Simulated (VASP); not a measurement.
# Al3GaN4 in VASP: notebook, part 2 of 2

VASP 6.6.1.

### Step 4. Single point, PBEsol (strain -0.080 along x and y, -0.080 along z)

File INCAR:

```
  ALGO = Normal
  EDIFF = 1E-6
  ENCUT = 1330
  GGA = PS
  GGA_COMPAT = F
  ISIF = 2
  ISMEAR = 0
  LASPH = T
  LCHARG = F
  LREAL = F
  LWAVE = F
  NBANDS = 31
  NELM = 120
  PREC = Accurate
  SIGMA = 0.05
```

File KPOINTS:

```
k-points
0
Gamma
  6 6 6
```

File POSCAR:

```
Al3GaN4
1.0
    4.0544352532      0.0000000000      0.0000000000
    0.0000000000      4.0544352532      0.0000000000
    0.0000000000      0.0000000000      4.0544352532
Al Ga N
3 1 4
Direct
    0.5000000000      0.5000000000      0.0000000000
    0.5000000000      0.0000000000      0.5000000000
    0.0000000000      0.5000000000      0.5000000000
    0.0000000000      0.0000000000      0.0000000000
    0.7447077174      0.7447077174      0.2552922826
    0.7447077174      0.2552922826      0.7447077174
    0.2552922826      0.7447077174      0.7447077174
    0.2552922826      0.2552922826      0.2552922826
```

Potentials or basis: VASP PAW PBE potentials, release 64 (Al, Ga_d, N_h).

On the command line:

```sh
cat potpaw_PBE.64/Al/POTCAR potpaw_PBE.64/Ga_d/POTCAR potpaw_PBE.64/N_h/POTCAR > POTCAR
mpirun -np 1 vasp_std > vasp.out
```

OUTCAR:

```text
EDIFF = 1E-6
   ENCUT = 1330
   GGA = PS
   ISIF = 2
   ISMEAR = 0
   LASPH = T
   LREAL = F
   NELM = 120
   PREC = Accurate

 ion  position               nearest neighbor table
   1  0.500  0.500  0.000-   5 1.74   6 1.74   7 1.74   8 1.74   3 2.87   4 2.87   2 2.87   2 2.87
                             3 2.87   2 2.87   4 2.87   2 2.87   3 2.87   4 2.87   3 2.87   4 2.87
   2  0.500  0.000  0.500-   5 1.74   6 1.74   7 1.74   8 1.74   3 2.87   4 2.87   1 2.87   1 2.87
                             4 2.87   1 2.87   3 2.87   1 2.87   3 2.87   4 2.87   4 2.87   3 2.87
   3  0.000  0.500  0.500-   5 1.74   6 1.74   7 1.74   8 1.74   2 2.87   4 2.87   1 2.87   1 2.87
                             4 2.87   2 2.87   4 2.87   4 2.87   1 2.87   2 2.87   1 2.87   2 2.87
   4  0.000  0.000  0.000-   5 1.79   6 1.79   7 1.79   8 1.79   2 2.87   3 2.87   1 2.87   2 2.87
                             3 2.87   1 2.87   3 2.87   3 2.87   1 2.87   2 2.87   2 2.87   1 2.87
   5  0.745  0.745  0.255-   1 1.74   2 1.74   3 1.74   4 1.79
   6  0.745  0.255  0.745-   1 1.74   2 1.74   3 1.74   4 1.79
   7  0.255  0.745  0.745-   1 1.74   2 1.74   3 1.74   4 1.79
   8  0.255  0.255  0.255-   1 1.74   2 1.74   3 1.74   4 1.79

  LATTYP: Found a simple cubic cell.
 ALAT       =     4.0544352532

[... 197 lines left out ...]
      2      -5.3182      2.00000
      3      -5.3182      2.00000
      4      -5.3182      2.00000
      5      -3.8604      2.00000
      6      -3.8604      2.00000
[... 669 lines left out ...]
     30      20.8614      0.00000
     31      20.8698      0.00000

------------------------ aborting loop because EDIFF is reached ----------------------------------------

  FORCE on cell =-STRESS in cart. coord.  units (eV):
  Direction    XX          YY          ZZ          XY          YZ          ZX
  --------------------------------------------------------------------------------------
  -------------------------------------------------------------------------------------
  Total       33.8594479     33.8594479     33.8594479      0.0000000     -0.0000000     -0.0000000
  in kB      813.9530352    813.9530352    813.9530352      0.0000000     -0.0000000     -0.0000000
  external PRESSURE =     813.9530352 kB  Pullay stress =       0.0000000 kB

 VOLUME and BASIS-vectors are now :
 -----------------------------------------------------------------------------
  energy-cutoff  :     1330.00
  volume of cell :       66.65
      direct lattice vectors                 reciprocal lattice vectors
     4.054435253  0.000000000  0.000000000     0.246643475  0.000000000  0.000000000
     0.000000000  4.054435253  0.000000000     0.000000000  0.246643475  0.000000000
     0.000000000  0.000000000  4.054435253     0.000000000  0.000000000  0.246643475

 POSITION                                       TOTAL-FORCE (eV/Angst)
 -----------------------------------------------------------------------------------
      2.02722      2.02722      0.00000        -0.000000     -0.000000     -0.000000
      2.02722      0.00000      2.02722         0.000000     -0.000000     -0.000000
      0.00000      2.02722      2.02722         0.000000     -0.000000     -0.000000
      0.00000      0.00000      0.00000        -0.000000     -0.000000     -0.000000
      3.01937      3.01937      1.03507        -0.075211     -0.075211      0.075211
      3.01937      1.03507      3.01937        -0.075211      0.075211     -0.075211
      1.03507      3.01937      3.01937         0.075211     -0.075211     -0.075211
      1.03507      1.03507      1.03507         0.075211      0.075211      0.075211
 -----------------------------------------------------------------------------------
    total drift:                               -0.000000     -0.000000      0.000000

  FREE ENERGIE OF THE ION-ELECTRON SYSTEM (eV)
  ---------------------------------------------------
  free  energy   TOTEN  =       -56.0592615805 eV

  energy  without entropy=      -56.0592615805  energy(sigma->0) =      -56.05926158
```

Wall time 1.9 min (1 thread of AMD EPYC 7R43 (Zen 3), shared host); peak memory 0.38 GiB.

Results:

```yaml
Free_energy: -56.0593 eV
Pressure: 81.4 GPa
Largest_force: 0.130 eV/Å
Band_gap_on_the_k_mesh: 3.46 eV (least direct gap 3.50 eV)
```

Forces in eV/Å, atoms in the order of the input:
```
Al   0.000  0.000  0.000
Al   0.000  0.000  0.000
Al   0.000  0.000  0.000
Ga   0.000  0.000  0.000
N   -0.075 -0.075  0.075
N   -0.075  0.075 -0.075
N    0.075 -0.075 -0.075
N    0.075  0.075  0.075
```

Caveat: the cell differs from its parent crystal (strain -0.080 along x and y, -0.080 along z); the cell stands under pressure; the PAW data sets were made with another functional, which shifts forces and pressure a little.

### Step 5. The runs side by side

```tsv
level	potentials or basis	cell	cutoff (eV)	gap on the mesh (eV)	pressure (GPa)	largest force (eV/Å)
revPBE	VASP PAW PBE potentials, release 64 (Al, Ga_d, N)	a = 4.054, b = 4.054, c = 4.231 Å, 8 atoms	600	3.42	70.9	0.29
PBE	VASP PAW PBE potentials, release 64 (Al, Ga_d, N)	a = 4.407, b = 4.407, c = 4.583 Å, 8 atoms	600	3.09	-3.6	0.14
PBEsol	VASP PAW PBE potentials, release 64 (Al, Ga_d, N_h)	a = 4.054 Å, 8 atoms	1330	3.46	81.4	0.13
```

Alike in all rows: task single point; no spin polarisation; k mesh 6 × 6 × 6; smearing gaussian 0.05 eV.

Caveats: the cell stands under pressure (at least some runs); the PAW data sets were made with another functional, which shifts forces and pressure a little (at least some runs); the stress differs along the axes, from -7 to -2 GPa (at least some runs).

Absolute energies hang on the potentials; compare differences alone.
